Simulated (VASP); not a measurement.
**Lattice of AlPt across functionals and dispersion corrections**

Which functional gives the lattice of AlPt as experiment finds it, and is a dearer one worth its cost? The levels: LDA, PBEsol, r2SCAN, r2SCAN + rVV10, rev-vdW-DF2, AM05 and BLYP + D3(BJ). The start is a computed cell from the Materials Project.

Method: LDA; plane waves and PAW (Al, Pt), in the first sound run; inputs show where later runs differ, in VASP 6.6.1.

The experiments to compare with:

For PtAl, cubic chiral B20 (FeSi type) (crushed Czochralski-grown single crystal, 300 K), “Analysis of the unconventional chiral fermions in a non-centrosymmetric chiral crystal bf PtAl” (2022, arxiv:2206.01159) gives, by powder XRD, Rietveld refinement: lattice constant a (cubic lattice constant) 4.864 Å [room-temperature value; no uncertainty given].

Report form: the programs' logs are mostly left out.

**1. The starting structure**

Before any relaxation, the start is as follows. The structure is cubic, space group P2_13 (No. 198). Conventional cell: a = 4.879 Å, b = 4.879 Å, c = 4.879 Å, α = 90.00°, β = 90.00°, γ = 90.00°. Al has 7 Pt at 2.60 to 2.63 Å nearest. Pt has 7 Al at 2.60 to 2.63 Å nearest. Farther neighbours are not listed.

Structure file:

```
Al Pt
1.0
     4.87893    0.00000    0.00000
     0.00000    4.87893    0.00000
     0.00000    0.00000    4.87893
Al Pt
4 4
Cartesian
  4.1180 4.1180 4.1180
  3.2004 0.7610 1.6785
  1.6785 3.2004 0.7610
  0.7610 1.6785 3.2004
  0.7565 0.7565 0.7565
  1.6829 4.1224 3.1960
  3.1960 1.6829 4.1224
  4.1224 3.1960 1.6829
```

**2. Relaxation with LDA**

Properties are meant for the cell that this level of theory prefers, so cell and atoms are relaxed first (ISIF = 3) until forces and stress are small; EDIFFG sets the threshold. LDA, the lowest rung, knows the local density alone.

The input, INCAR:

```
SYSTEM = AlPt
PREC = Accurate
ENCUT = 520
EDIFF = 1E-06
NELM = 100
ISMEAR = -1
SIGMA = 0.05
LREAL = .FALSE.
ALGO = Normal
GGA = CA
NBANDS = 34
LASPH = .TRUE.
LORBIT = 11
LWAVE = .FALSE.
LCHARG = .FALSE.
KPAR = 8
IBRION = 2
NSW = 60
ISIF = 3
EDIFFG = -0.01
```

The input, POSCAR:

```
AlPt
1.0
    4.8789320700      0.0000000000      0.0000000000
    0.0000000000      4.8789320700      0.0000000000
    0.0000000000      0.0000000000      4.8789320700
Al Pt
4 4
Direct
    0.8440321000      0.8440321000      0.8440321000
    0.6559679000      0.1559679000      0.3440321000
    0.3440321000      0.6559679000      0.1559679000
    0.1559679000      0.3440321000      0.6559679000
    0.1550630600      0.1550630600      0.1550630600
    0.3449369400      0.8449369400      0.6550630600
    0.6550630600      0.3449369400      0.8449369400
    0.8449369400      0.6550630600      0.3449369400
```

The input, KPOINTS:

```
Automatic mesh
0
Gamma
4 4 4
0 0 0
```

The projector-augmented-wave data sets are Al and Pt (PBE family, release 64).

The run is started by

```bash
> mpirun -np 8 vasp_std
```

Wall time 19 s (8 MPI ranks of Intel Xeon Platinum 8559C (Emerald Rapids), shared host); peak memory 1.8 GiB; 2.4 min of CPU time.

The k-mesh is coarse for a metal. The PAW data sets were made with PBE, though LDA sets exist; this is a small mismatch. The run keeps the 12 symmetry operations of its start, so it cannot find a distortion of lower symmetry.

Relaxation path:

| step | energy less that of the first step (eV) | largest force (eV/Å) | pressure (GPa) | volume (Å³) |
| --- | --- | --- | --- | --- |
| 1 | 0.0000 | 0.0239 | -4.21 | 116.14 |
| 2 | 0.0630 | 0.0507 | 8.06 | 109.84 |
| 3 | -0.0320 | 0.0242 | -0.05 | 113.77 |
| 4 | -0.0320 | 0.0240 | 0.03 | 113.72 |
| 5 | -0.0321 | 0.0165 | 0.04 | 113.72 |
| 6 | -0.0322 | 0.0009 | 0.04 | 113.72 |

| conventional cell, symmetrised | before | after | change |
| --- | --- | --- | --- |
| a (Å) | 4.879 | 4.845 | -0.7 % |
| b (Å) | 4.879 | 4.845 | -0.7 % |
| c (Å) | 4.879 | 4.845 | -0.7 % |
| volume (Å³/atom) | 14.52 | 14.21 | -2.1 % |

Final coordinates:

```xyz
8
Lattice="4.8448 0.0000 0.0000 0.0000 4.8448 0.0000 0.0000 0.0000 4.8448" Properties=species:S:1:pos:R:3 pbc="T T T"
Al    4.0901    4.0901    4.0901
Al    3.1772    0.7548    1.6676
Al    1.6676    3.1772    0.7548
Al    0.7548    1.6676    3.1772
Pt    0.7492    0.7492    0.7492
Pt    1.6732    4.0956    3.1716
Pt    3.1716    1.6732    4.0956
Pt    4.0956    3.1716    1.6732
```

Numbers from this step:

```
electrons                       : 52
bands                           : 34
irreducible k points            : 11
symmetry operations             : 12
free energy (TOTEN)             : -55.4992 eV
energy at zero smearing         : -55.4930 eV
Fermi energy                    : 10.85 eV
pressure                        : 0.04338 GPa
metallic                        : yes
SCF cycles over all ionic steps : 45
```

It ends with a largest force of 0.001 eV/Å and a pressure of 0.04 GPa. The conventional cell has a = 4.845 Å.

**3. Relaxation with PBEsol**

This step: PBEsol; plane waves and PAW (Al, Pt) (VASP 6.6.1).

PBEsol restores the gradient expansion of exchange and is tuned for the cells of solids.

INCAR, as its differences from that of step 2:

```diff
@@ -9,3 +9,3 @@
 ALGO = Normal
-GGA = CA
+GGA = PS
 NBANDS = 34
```

POSCAR is that of step 2.

KPOINTS is that of step 2.

The run is started by

```bash
> mpirun -np 8 vasp_std
```

Elapsed: 28 s, on 8 MPI ranks; peak memory 2.1 GiB; 3.6 min of CPU time.

The PAW data sets were made with PBE, which is usual practice but a small mismatch for other functionals.

Relaxation path:

| step | energy less that of the first step (eV) | largest force (eV/Å) | pressure (GPa) | volume (Å³) |
| --- | --- | --- | --- | --- |
| 1 | 0.0000 | 0.0369 | -1.26 | 116.14 |
| 2 | 0.0046 | 0.0271 | 2.14 | 114.23 |
| 3 | -0.0030 | 0.0330 | 0.02 | 115.39 |
| 4 | -0.0032 | 0.0225 | 0.02 | 115.39 |
| 5 | -0.0034 | 0.0109 | 0.01 | 115.40 |
| 6 | -0.0033 | 0.0131 | 0.00 | 115.40 |
| 7 | -0.0034 | 0.0029 | 0.01 | 115.40 |

| conventional cell, symmetrised | before | after | change |
| --- | --- | --- | --- |
| a (Å) | 4.879 | 4.869 | -0.2 % |
| b (Å) | 4.879 | 4.869 | -0.2 % |
| c (Å) | 4.879 | 4.869 | -0.2 % |
| volume (Å³/atom) | 14.52 | 14.42 | -0.6 % |

Final coordinates:

```xyz
8
Lattice="4.8685 0.0000 0.0000 0.0000 4.8685 0.0000 0.0000 0.0000 4.8685" Properties=species:S:1:pos:R:3 pbc="T T T"
Al    4.1106    4.1106    4.1106
Al    3.1922    0.7579    1.6764
Al    1.6764    3.1922    0.7579
Al    0.7579    1.6764    3.1922
Pt    0.7519    0.7519    0.7519
Pt    1.6823    4.1166    3.1862
Pt    3.1862    1.6823    4.1166
Pt    4.1166    3.1862    1.6823
```

This step gave:

```yaml
free_energy_toten: -52.7095 eV
energy_at_zero_smearing: -52.7033 eV
fermi_energy: 10.73 eV
pressure: 0.008454 GPa
scf_cycles_over_all_ionic_steps: 50
```

It ends at 14.42 Å³/atom, -0.6 % from the start, with 0.01 GPa left. The conventional cell has a = 4.869 Å.

**4. Relaxation with r2SCAN**

This step: r2SCAN; plane waves and PAW (Al, Pt) (VASP 6.6.1).

r2SCAN adds the kinetic-energy density, costs more than a GGA and is run with LASPH.

INCAR, as its differences from that of step 3:

```diff
@@ -9,5 +9,5 @@
 ALGO = Normal
-GGA = PS
+METAGGA = R2SCAN
+LASPH = .TRUE.
 NBANDS = 34
-LASPH = .TRUE.
 LORBIT = 11
```

POSCAR is that of step 3.

KPOINTS is that of step 3.

The run is started by

```bash
> mpirun -np 8 vasp_std
```

The job ended after 40 s (8 MPI ranks; peak memory 2.1 GiB; 5.1 min of CPU time).

Little changed from the start: no atom moved by 0.005 Å and no cell edge by 0.1 %.

It ends at 14.50 Å³/atom, -0.1 % from the start, with 0.08 GPa left. The conventional cell has a = 4.878 Å.

**5. Relaxation with r2SCAN + rVV10**

This step: r2SCAN with rVV10; plane waves and PAW (Al, Pt) (VASP 6.6.1).

LUSE_VDW switches on a nonlocal correlation term for dispersion.

INCAR, as its differences from that of step 4:

```diff
@@ -10,2 +10,6 @@
 METAGGA = R2SCAN
+LUSE_VDW = .TRUE.
+IVDW_NL = 2
+BPARAM = 11.95
+CPARAM = 0.0093
 LASPH = .TRUE.
```

POSCAR is that of step 4.

KPOINTS is that of step 4.

The run is started by

```bash
> mpirun -np 8 vasp_std
```

Run time: 3.6 min. Hardware: 8 MPI ranks; peak memory 3.5 GiB.

Relaxation path:

| step | energy less that of the first step (eV) | largest force (eV/Å) | pressure (GPa) | volume (Å³) |
| --- | --- | --- | --- | --- |
| 1 | 0.0000 | 0.0233 | -1.16 | 116.14 |
| 2 | 0.0040 | 0.0261 | 2.05 | 114.39 |
| 3 | -0.0026 | 0.0245 | 0.06 | 115.45 |
| 4 | -0.0026 | 0.0245 | 0.01 | 115.48 |
| 5 | -0.0027 | 0.0144 | 0.01 | 115.48 |
| 6 | -0.0027 | 0.0020 | 0.00 | 115.48 |

| conventional cell, symmetrised | before | after | change |
| --- | --- | --- | --- |
| a (Å) | 4.879 | 4.870 | -0.2 % |
| b (Å) | 4.879 | 4.870 | -0.2 % |
| c (Å) | 4.879 | 4.870 | -0.2 % |
| volume (Å³/atom) | 14.52 | 14.43 | -0.6 % |

Final coordinates:

```xyz
8
Lattice="4.8696 0.0000 0.0000 0.0000 4.8696 0.0000 0.0000 0.0000 4.8696" Properties=species:S:1:pos:R:3 pbc="T T T"
Al    4.1119    4.1119    4.1119
Al    3.1926    0.7577    1.6771
Al    1.6771    3.1926    0.7577
Al    0.7577    1.6771    3.1926
Pt    0.7558    0.7558    0.7558
Pt    1.6790    4.1138    3.1906
Pt    3.1906    1.6790    4.1138
Pt    4.1138    3.1906    1.6790
```

It ends at 14.43 Å³/atom, -0.6 % from the start, with 0.00 GPa left. The conventional cell has a = 4.870 Å. Against plain r2SCAN, the dispersion term moves a by -0.2 %.

**6. Relaxation with rev-vdW-DF2**

This step: rev-vdW-DF2; plane waves and PAW (Al, Pt) (VASP 6.6.1).

rev-vdW-DF2 revises the exchange of vdW-DF2 for solids.

INCAR, as its differences from that of step 5:

```diff
@@ -9,7 +9,8 @@
 ALGO = Normal
-METAGGA = R2SCAN
+GGA = MK
+AGGAC = 0
 LUSE_VDW = .TRUE.
-IVDW_NL = 2
-BPARAM = 11.95
-CPARAM = 0.0093
+PARAM1 = 0.1234
+PARAM2 = 0.711357
+ZAB_VDW = -1.8867
 LASPH = .TRUE.
```

POSCAR is that of step 5.

KPOINTS is that of step 5.

The run is started by

```bash
> mpirun -np 8 vasp_std
```

The job ended after 3.9 min (8 MPI ranks; peak memory 4.1 GiB).

It ends at 14.68 Å³/atom, +1.1 % from the start, with 0.00 GPa left. The conventional cell has a = 4.897 Å.

**7. Relaxation with AM05**

This step: AM05; plane waves and PAW (Al, Pt) (VASP 6.6.1).

AM05 is built from the electron gas and the surface model, and does well on lattice constants.

INCAR, as its differences from that of step 6:

```diff
@@ -9,10 +9,5 @@
 ALGO = Normal
-GGA = MK
-AGGAC = 0
-LUSE_VDW = .TRUE.
-PARAM1 = 0.1234
-PARAM2 = 0.711357
-ZAB_VDW = -1.8867
+GGA = AM
+NBANDS = 34
 LASPH = .TRUE.
-NBANDS = 34
 LORBIT = 11
```

POSCAR is that of step 6.

KPOINTS is that of step 6.

The run is started by

```bash
> mpirun -np 8 vasp_std
```

Run time: 62 s. Hardware: 8 MPI ranks; peak memory 2.1 GiB; 8 min of CPU time.

It ends at 14.36 Å³/atom, -1.1 % from the start, with 0.01 GPa left. The conventional cell has a = 4.862 Å.

**8. Relaxation with BLYP + D3(BJ)**

This step: BLYP with D3(BJ); plane waves and PAW (Al, Pt) (VASP 6.6.1).

BLYP comes from molecular chemistry and underbinds dense solids. A dispersion term adds the long-range attraction that semilocal functionals lack. D3 with Becke-Johnson damping keeps a finite attraction at short range.

INCAR, as its differences from that of step 7:

```diff
@@ -9,3 +9,12 @@
 ALGO = Normal
-GGA = AM
+GGA = B5
+ALDAX = 1
+AGGAX = 1
+AGGAC = 1
+ALDAC = 0
+IVDW = 12
+VDW_S6 = 1
+VDW_S8 = 2.6996
+VDW_A1 = 0.4298
+VDW_A2 = 4.2359
 NBANDS = 34
```

POSCAR is that of step 7.

KPOINTS is that of step 7.

The run is started by

```bash
> mpirun -np 8 vasp_std
```

Run time: 2.3 min. Hardware: 8 MPI ranks; peak memory 2.2 GiB.

Dispersion corrections of this kind ignore metallic screening and tend to overbind metals.

It ends at 14.33 Å³/atom, -1.3 % from the start, with -0.05 GPa left. The conventional cell has a = 4.858 Å.

**9. The cells as a table**

This step: relaxed cells at several levels; plane waves and PAW (VASP 6.6.1).

Derived from the runs above.

Lengths are those of the conventional cell; cost is the wall time of each run, as given at its step, times its ranks, without the set-up around it. Results by level, by row:

| level | volume (Å³/atom) | change from the start (%) | a (Å) | cost (core minutes) |
| --- | --- | --- | --- | --- |
| LDA | 14.21 | -2.1 | 4.845 | 2.53 |
| PBEsol | 14.42 | -0.6 | 4.869 | 3.73 |
| r2SCAN | 14.5 | -0.1 | 4.878 | 5.33 |
| r2SCAN + rVV10 | 14.43 | -0.6 | 4.87 | 28.9 |
| rev-vdW-DF2 | 14.68 | 1.1 | 4.897 | 31.5 |
| AM05 | 14.36 | -1.1 | 4.862 | 8.27 |
| BLYP + D3(BJ) | 14.33 | -1.3 | 4.858 | 18.3 |

**10. What came out**

- volume, LDA: 14.21 Å³/atom
- volume, PBEsol: 14.42 Å³/atom
- volume, r2SCAN: 14.50 Å³/atom
- volume, r2SCAN + rVV10: 14.43 Å³/atom
- volume, rev-vdW-DF2: 14.68 Å³/atom
- volume, AM05: 14.36 Å³/atom
- volume, BLYP + D3(BJ): 14.33 Å³/atom

**Reading.** For AlPt the levels give volumes between 14.21 Å³/atom (LDA) and 14.68 Å³/atom (rev-vdW-DF2), a spread of 3.3 %, while the cost of the finished runs spans a factor of 12. Within 1 % of experiment on every length: LDA, PBEsol, r2SCAN, r2SCAN + rVV10, rev-vdW-DF2, AM05 and BLYP + D3(BJ). The nearest, AM05, took 3.3 times the core time of LDA and lowers the largest miss from 0.39 to 0.05 %. Thermal and zero-point expansion, often some tenths of a per cent in length, bear on this order: with the measured lengths lowered by an assumed 0.4 % the nearest becomes LDA. The costs hold the number of ionic steps as well as the price of the functional. Adding rVV10 to r2SCAN changes the volume by -0.5 % (a by -0.2 %). Pairwise corrections of the D and TS kind ignore the screening in a metal, so they may overbind here. Within 0.02 Å all end in space group P2_13; the runs can't lower the symmetry of the start. The k-sampling is coarse for a metal, so the Fermi level, pressures and the shape of the cell carry errors. Spin-orbit coupling is left out. Each is a single relaxation on the plane waves of the start cell, so larger changes of volume carry a basis-set error that was not tested here.

Comparison with the measured values:

| quantity | measured | LDA | PBEsol | r2SCAN | r2SCAN + rVV10 | rev-vdW-DF2 | AM05 | BLYP + D3(BJ) |
| --- | --- | --- | --- | --- | --- | --- | --- | --- |
| lattice constant a (Å) | 4.864 | 4.845 (-0.4 %) | 4.869 (+0.1 %) | 4.878 (+0.3 %) | 4.870 (+0.1 %) | 4.897 (+0.7 %) | 4.862 (-0.0 %) | 4.858 (-0.1 %) |

Measured values from arxiv:2206.01159 (2022).

How well it matches: For the lattice constant a, of the levels listed nearest comes AM05 (-0.0 %, good agreement) and farthest rev-vdW-DF2 (+0.7 %, good agreement). The grades are ours: good and fair within 0.7 and 1.5 % for the lattice constant a. For lattice constants the calculation has a static lattice, without zero-point motion or thermal expansion (measured at up to 300 K).

[Lines on the potential files, build, host, timing and source positions are cut from VASP's logs without a mark.]

[Logs are printed without paths, hosts, clocks, repeated set-up lines and the standing remarks that a program may print on its own settings, such as how far it seeks lower states.]

[Hosts, paths, dates, database ids (printed as entryN), source tags and the programs' standing remarks are cut or masked in the printed files.]

[A measured line is paired with the nearest computed mode of its activity, which favours agreement.]

[In band tables of VASP the shares of atoms and orbitals are scaled to a sum of 1 inside the atoms' spheres.]
